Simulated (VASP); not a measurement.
**Relaxed cell of LuSb: a test of cutoff and mesh**

Aim: test the relaxed volume of LuSb against cutoff and mesh. The starting structure is a computed structure from the Materials Project. The first relaxation on each setting starts from this cell expanded by 3 % in volume.

Calculated with VASP 6.6.1; Kohn-Sham DFT with plane waves and PAW; PBEsol.

## 1. Starting point

The structure is cubic, space group Fm-3m (No. 225). The conventional cell has a = 6.079 Å, b = 6.079 Å, c = 6.079 Å, α = 90.00°, β = 90.00°, γ = 90.00°. Nearest to Lu lie 6 Sb at 3.04 Å. Sb has 6 Lu at 3.04 Å nearest. Farther neighbours are not listed.

## 2. Reference relaxation

This run starts from the cell of an earlier relaxation, which isn't shown; the restart sets up the plane waves anew.

INCAR

```
SYSTEM = LuSb
PREC = Accurate
ENCUT = 450
EDIFF = 1E-06
NELM = 100
ISMEAR = 1
SIGMA = 0.15
LREAL = .FALSE.
ALGO = Normal
GGA = PS
NBANDS = 13
LORBIT = 11
LWAVE = .FALSE.
LCHARG = .FALSE.
KPAR = 4
IBRION = 2
NSW = 50
ISIF = 3
EDIFFG = -0.004
```

POSCAR

```
LuSb
1.0
    0.0000000000      3.0024981694      3.0024981694
    3.0024981694      0.0000000000      3.0024981694
    3.0024981694      3.0024981694      0.0000000000
Lu Sb
1 1
Direct
    0.0000000000      0.0000000000      0.0000000000
    0.5000000000      0.5000000000      0.5000000000
```

KPOINTS

```
Automatic mesh
0
Gamma
12 12 12
0 0 0
```

Potentials, in the order of the species: Lu_3 and Sb (PBE family, release 64).

The run is started by

```console
$ mpirun -np 4 vasp_std
```

The program printed:

```text
[banner, memory and clock lines left out]
running    4 mpi-ranks, on    1 nodes
 distrk:  each k-point on    1 cores,    4 groups
 distr:  one band on    1 cores,    1 groups

 POSCAR found type information on POSCAR LuSb
 POSCAR found :  2 types and       2 ions
|                                                                             |
|               ----> ADVICE to this user running VASP <----                  |
|                                                                             |
|     You enforced a specific xc type in the INCAR file but a different       |
|     [... a line on the potential file left out ...]
|     I HOPE YOU KNOW WHAT YOU ARE DOING!                                     |
|                                                                             |

 LDA part: xc-table for (Slater+PW92), standard interpolation
 POSCAR, INCAR and KPOINTS ok, starting setup
 FFT: planning ... GRIDC
 FFT: planning ... GRID_SOFT
 FFT: planning ... GRID
 WAVECAR not read
 entering main loop
       N       E                     dE             d eps       ncg     rms          rms(c)
DAV:   1     0.360177865584E+02    0.36018E+02   -0.58344E+03  2848   0.973E+02
DAV:   2    -0.101157529740E+02   -0.46134E+02   -0.43578E+02  3192   0.373E+02
DAV:   3    -0.116693730849E+02   -0.15536E+01   -0.15435E+01  2596   0.460E+01
DAV:   4    -0.116826323259E+02   -0.13259E-01   -0.13210E-01  3233   0.330E+00
DAV:   5    -0.116827827601E+02   -0.15043E-03   -0.15043E-03  2548   0.323E-01    0.205E+01
DAV:   6    -0.115237478620E+02    0.15903E+00   -0.27742E-01  3233   0.739E+00    0.128E+01
DAV:   7    -0.115336316128E+02   -0.98838E-02   -0.19455E-01  3242   0.694E+00    0.103E+00
DAV:   8    -0.115241871897E+02    0.94444E-02   -0.44739E-02  3376   0.281E+00    0.134E-01
DAV:   9    -0.115241719465E+02    0.15243E-04   -0.13724E-03  3030   0.340E-01    0.962E-02
DAV:  10    -0.115241733874E+02   -0.14409E-05   -0.12385E-04  3179   0.814E-02    0.767E-02
DAV:  11    -0.115241691213E+02    0.42661E-05   -0.23501E-05  3385   0.655E-02    0.713E-03
DAV:  12    -0.115241691862E+02   -0.64935E-07   -0.50303E-07  1071   0.805E-03
   1 F= -.11524169E+02 E0= -.11524246E+02  d E =-.115242E+02
 curvature:   0.00 expect dE= 0.000E+00 dE for cont linesearch  0.000E+00
 trial: gam= 0.00000 g(F)=  0.153E-61 g(S)=  0.115E-05 ort = 0.000E+00 (trialstep = 0.100E+01)
 search vector abs. value=  0.115E-05
 reached required accuracy - stopping structural energy minimisation
```

The job ended after 17 s (4 MPI ranks of Intel Xeon Platinum 8488C (Sapphire Rapids), shared host; peak memory 0.75 GiB).

Lines that name or quote the potential files are left out of all logs, and their timing lines are given in words.

OUTCAR, selected parts (step 2):

```text
ion  position               nearest neighbor table
   1  0.000  0.000  0.000-   2 3.00   2 3.00   2 3.00   2 3.00   2 3.00   2 3.00
   2  0.500  0.500  0.500-   1 3.00   1 3.00   1 3.00   1 3.00   1 3.00   1 3.00

  LATTYP: Found a face centered cubic cell.
 ALAT       =     6.0049963388

 Subroutine GETGRP returns: Found 48 space group operations
 (whereof 48 operations were pure point group operations)

The static configuration has the point symmetry O_h .

 Found     72 irreducible k-points:

   k-points           NKPTS =     72   k-points in BZ     NKDIM =     72   number of bands    NBANDS=     13

   dimension x,y,z NGX =    30 NGY =   30 NGZ =   30
   dimension x,y,z NGXF=    60 NGYF=   60 NGZF=   60

   ENCUT  =  450.0 eV  33.07 Ry    5.75 a.u.   7.34  7.34  7.34*2*pi/ulx,y,z

   NELECT =      14.0000    total number of electrons

 k-points in reciprocal lattice and weights: Automatic mesh
   0.00000000  0.00000000  0.00000000       0.001
   0.08333333  0.00000000  0.00000000       0.005
   0.16666667  0.00000000  0.00000000       0.005
   0.25000000  0.00000000  0.00000000       0.005
   0.33333333  0.00000000  0.00000000       0.005
   0.41666667  0.00000000  0.00000000       0.005
   0.50000000  0.00000000  0.00000000       0.002
   0.08333333  0.08333333  0.00000000       0.003
   0.16666667  0.08333333  0.00000000       0.014
[...]
-0.33333333  0.50000000  0.16666667       0.007
  -0.25000000  0.50000000  0.25000000       0.003

 average (electrostatic) potential at core
       1 -30.1602       2 -86.0786

 E-fermi :   5.2798

 k-point     1 :       0.0000    0.0000    0.0000
  band No.  band energies     occupation
      1     -21.6801      2.00000
      2     -21.6801      2.00000
      3     -21.6801      2.00000
      4      -5.2060      2.00000
      5       6.2236     -0.00000
      6       6.2236     -0.00000
      7       6.2236     -0.00000
      8       6.5480     -0.00000
      9       6.5480     -0.00000
    ...

 k-point     2 :       0.0833    0.0000    0.0000
  band No.  band energies     occupation
      1     -21.6851      2.00000
      2     -21.6803      2.00000
      3     -21.6803      2.00000
      4      -5.1193      2.00000
      5       5.2418      1.41367
      6       5.6369     -0.00388
      7       5.6369     -0.00388
      8       6.7359     -0.00000
      9       6.7359     -0.00000
     10       6.9484     -0.00000
    ...

 k-point     3 :       0.1667    0.0000    0.0000
  band No.  band energies     occupation
    ...
      3     -21.6809      2.00000
      4      -4.8663      2.00000
      5       3.9201      2.00000
      6       4.9002      2.00202
      7       4.9002      2.00202
      8       7.0098     -0.00000
      9       7.0098     -0.00000
     10       7.0973     -0.00000
     11       9.0518      0.00000
     12       9.0518      0.00000
    ...

  Total       -0.0039887     -0.0039887     -0.0039887      0.0000000      0.0000000     -0.0000000
  in kB       -0.1180483     -0.1180483     -0.1180483      0.0000000      0.0000000     -0.0000000
  external PRESSURE =      -0.1180483 kB  Pullay stress =       0.0000000 kB

  energy-cutoff  :      450.00
  volume of cell :       54.14
      direct lattice vectors                 reciprocal lattice vectors
     0.000000000  3.002498169  3.002498169    -0.166527995  0.166527995  0.166527995
     3.002498169  0.000000000  3.002498169     0.166527995 -0.166527995  0.166527995
     3.002498169  3.002498169  0.000000000     0.166527995  0.166527995 -0.166527995

 POSITION                                       TOTAL-FORCE (eV/Angst)
 -----------------------------------------------------------------------------------
      0.00000      0.00000      0.00000         0.000000      0.000000      0.000000
      3.00250      3.00250      3.00250        -0.000000     -0.000000      0.000000
 -----------------------------------------------------------------------------------
    total drift:                               -0.000000      0.000000      0.000000

  FREE ENERGIE OF THE ION-ELECTRON SYSTEM (eV)
  ---------------------------------------------------
  free  energy   TOTEN  =       -11.5241691862 eV

  energy  without entropy=      -11.5243992036  energy(sigma->0) =      -11.52424586

 reached required accuracy - stopping structural energy minimisation

 total charge
# of ion       s       p       d       tot
------------------------------------------
    1        0.346   6.514   0.996   7.856
    2        1.114   1.479   0.016   2.609
--------------------------------------------------
tot          1.460   7.993   1.012  10.465

[... 3 further parts left out ...]
```

CONTCAR:

```
LuSb
   1.00000000000000
     0.0000000000000000    3.0024981693999999    3.0024981693999999
     3.0024981693999999    0.0000000000000000    3.0024981693999999
     3.0024981693999999    3.0024981693999999    0.0000000000000000
  Lu              Sb
     1     1
Direct
     0.0000000000000000    0.0000000000000000    0.0000000000000000
     0.5000000000000000    0.5000000000000000    0.5000000000000000
```

The data set Lu_3 holds the 4f electrons frozen in the core, so no f bands or f moments appear. The PAW data sets were made with PBE, which is usual practice but a small mismatch for other functionals. The run keeps the 48 symmetry operations of its start, so it cannot find a distortion of lower symmetry.

The reference relaxation ends at 27.068 Å³ an atom.

## 3. Relaxation with a cutoff of 170 eV

Against step 2 the input has ENCUT = 170. This run starts from the cell of an earlier relaxation, which isn't shown; the restart sets up the plane waves anew.

Changes to INCAR since step 2:

```diff
@@ -2,3 +2,3 @@
 PREC = Accurate
-ENCUT = 450
+ENCUT = 170
 EDIFF = 1E-06
```

POSCAR

```
LuSb
1.0
    0.0000000000      2.9979894220      2.9979894220
    2.9979894220      0.0000000000      2.9979894220
    2.9979894220      2.9979894220      0.0000000000
Lu Sb
1 1
Direct
    0.0000000000      0.0000000000      0.0000000000
    0.5000000000      0.5000000000      0.5000000000
```

KPOINTS is that of step 2.

The run is started by

```console
$ mpirun -np 4 vasp_std
```

The program printed:

```text
[banner, memory and clock lines left out]
running    4 mpi-ranks, on    1 nodes
[...]
[... a notice as in an earlier step ...]

 LDA part: xc-table for (Slater+PW92), standard interpolation
 POSCAR, INCAR and KPOINTS ok, starting setup
[...]
entering main loop
       N       E                     dE             d eps       ncg     rms          rms(c)
DAV:   1     0.172228656258E+02    0.17223E+02   -0.37498E+03  2906   0.660E+02
DAV:   2    -0.110136675942E+02   -0.28237E+02   -0.26977E+02  3184   0.231E+02
DAV:   3    -0.116545586558E+02   -0.64089E+00   -0.63946E+00  2628   0.223E+01
DAV:   4    -0.116582345923E+02   -0.36759E-02   -0.36736E-02  2817   0.147E+00
[...]
DAV:  10    -0.114990655800E+02    0.11743E-06   -0.12541E-04  3123   0.758E-02    0.791E-02
DAV:  11    -0.114990581598E+02    0.74202E-05   -0.23128E-05  3243   0.530E-02    0.739E-03
DAV:  12    -0.114990578811E+02    0.27871E-06   -0.56519E-07  1146   0.657E-03
   1 F= -.11499058E+02 E0= -.11499124E+02  d E =-.114991E+02
[...]
N       E                     dE             d eps       ncg     rms          rms(c)
DAV:   1    -0.114991556349E+02   -0.97475E-04   -0.23446E-03  1872   0.106E+00    0.698E-02
DAV:   2    -0.114990916877E+02    0.63947E-04   -0.11190E-04  3101   0.148E-01    0.375E-02
DAV:   3    -0.114990641168E+02    0.27571E-04   -0.62772E-05  2986   0.132E-01    0.160E-02
DAV:   4    -0.114990648810E+02   -0.76419E-06   -0.14735E-06  1811   0.942E-03
   2 F= -.11499065E+02 E0= -.11499128E+02  d E =-.699995E-05
 trial-energy change:   -0.000007  1 .order   -0.000005   -0.000035    0.000025
 step:   0.5831(harm=  0.5831)  dis= 0.00000  next Energy=   -11.499068 (dE=-0.101E-04)
[...]
N       E                     dE             d eps       ncg     rms          rms(c)
DAV:   1    -0.114990850489E+02   -0.20932E-04   -0.39566E-04  1872   0.436E-01    0.292E-02
DAV:   2    -0.114990763119E+02    0.87371E-05   -0.18700E-05  3133   0.557E-02    0.159E-02
DAV:   3    -0.114990695755E+02    0.67363E-05   -0.10485E-05  2953   0.533E-02    0.649E-03
DAV:   4    -0.114990692664E+02    0.30911E-06   -0.21591E-07   966   0.392E-03
   3 F= -.11499069E+02 E0= -.11499133E+02  d E =-.113853E-04
[...]
reached required accuracy - stopping structural energy minimisation
```

Wall time 10 s (4 MPI ranks); peak memory 0.47 GiB.

From OUTCAR (step 3):

```text
  Total       -0.0014090     -0.0014090     -0.0014090      0.0000000      0.0000000     -0.0000000
  in kB       -0.0419278     -0.0419278     -0.0419278      0.0000000      0.0000000     -0.0000000
  external PRESSURE =      -0.0419278 kB  Pullay stress =       0.0000000 kB

 POSITION                                       TOTAL-FORCE (eV/Angst)
 -----------------------------------------------------------------------------------
      0.00000      0.00000      0.00000         0.000000      0.000000      0.000000
      2.99707      2.99707      2.99707        -0.000000     -0.000000     -0.000000
 -----------------------------------------------------------------------------------
    total drift:                               -0.000000      0.000000      0.000000

  FREE ENERGIE OF THE ION-ELECTRON SYSTEM (eV)
  ---------------------------------------------------
  free  energy   TOTEN  =       -11.4990692664 eV

  energy  without entropy=      -11.4992613520  energy(sigma->0) =      -11.49913329

[... 2 parts as in an earlier step ...]

[... 2 further parts left out ...]
[key lines of the parts left out:]
E-fermi :   5.3238
```

With a cutoff of 170 eV the cell ends at 26.921 Å³ an atom, -0.54 % from the reference.

## 4. Relaxation with a 7×7×7 mesh

Against step 2 the input has a 7×7×7 mesh. This run starts from the cell of an earlier relaxation, which isn't shown; the restart sets up the plane waves anew.

Changes to INCAR since step 3:

```diff
@@ -2,3 +2,3 @@
 PREC = Accurate
-ENCUT = 170
+ENCUT = 450
 EDIFF = 1E-06
```

POSCAR

```
LuSb
1.0
    0.0000000000      3.0035206842      3.0035206842
    3.0035206842      0.0000000000      3.0035206842
    3.0035206842      3.0035206842      0.0000000000
Lu Sb
1 1
Direct
    0.0000000000      0.0000000000      0.0000000000
    0.5000000000      0.5000000000      0.5000000000
```

KPOINTS

```
Automatic mesh
0
Gamma
7 7 7
0 0 0
```

The run is started by

```console
$ mpirun -np 4 vasp_std
```

The program printed:

```text
[... set-up lines as in an earlier step ...]
 entering main loop
       N       E                     dE             d eps       ncg     rms          rms(c)
DAV:   1     0.369619255700E+02    0.36962E+02   -0.58613E+03   790   0.959E+02
DAV:   2    -0.999661583962E+01   -0.46959E+02   -0.44155E+02   888   0.371E+02
DAV:   3    -0.116657597632E+02   -0.16691E+01   -0.16450E+01   721   0.477E+01
DAV:   4    -0.116801553206E+02   -0.14396E-01   -0.14302E-01   938   0.322E+00
[...]
DAV:  10    -0.115171186490E+02    0.49759E-05   -0.23571E-04   913   0.122E-01    0.993E-02
DAV:  11    -0.115171122760E+02    0.63729E-05   -0.33082E-05   945   0.789E-02    0.202E-02
DAV:  12    -0.115171125196E+02   -0.24354E-06   -0.66031E-07   315   0.105E-02
   1 F= -.11517113E+02 E0= -.11516761E+02  d E =-.115171E+02
[...]
reached required accuracy - stopping structural energy minimisation
```

The job ended after 12 s (4 MPI ranks; peak memory 0.65 GiB; 26 s of CPU time).

Parts of OUTCAR (step 4):

```text
  Total       -0.0027870     -0.0027870     -0.0027870     -0.0000000     -0.0000000      0.0000000
  in kB       -0.0823988     -0.0823988     -0.0823988     -0.0000000     -0.0000000      0.0000000
  external PRESSURE =      -0.0823988 kB  Pullay stress =       0.0000000 kB

 POSITION                                       TOTAL-FORCE (eV/Angst)
 -----------------------------------------------------------------------------------
      0.00000      0.00000      0.00000        -0.000000     -0.000000      0.000000
      3.00352      3.00352      3.00352         0.000000      0.000000      0.000000
 -----------------------------------------------------------------------------------
    total drift:                               -0.000000      0.000000      0.000000

  FREE ENERGIE OF THE ION-ELECTRON SYSTEM (eV)
  ---------------------------------------------------
  free  energy   TOTEN  =       -11.5171125196 eV

  energy  without entropy=      -11.5160580855  energy(sigma->0) =      -11.51676104

[... 1 part as in an earlier step ...]

[... 3 further parts left out ...]
[key lines of the parts left out:]
E-fermi :   5.2299
```

With a 7×7×7 mesh the cell ends at 27.095 Å³ an atom, +0.10 % from the reference.

(Continued in part 2 of 2.)

[Lines on the potential files, build, host, timing and source positions are cut from VASP's logs without a mark.]

[Logs are printed without paths, hosts, clocks, repeated set-up lines and the standing remarks that a program may print on its own settings, such as how far it seeks lower states.]

[Hosts, paths, dates, database ids (printed as entryN), source tags and the programs' standing remarks are cut or masked in the printed files.]
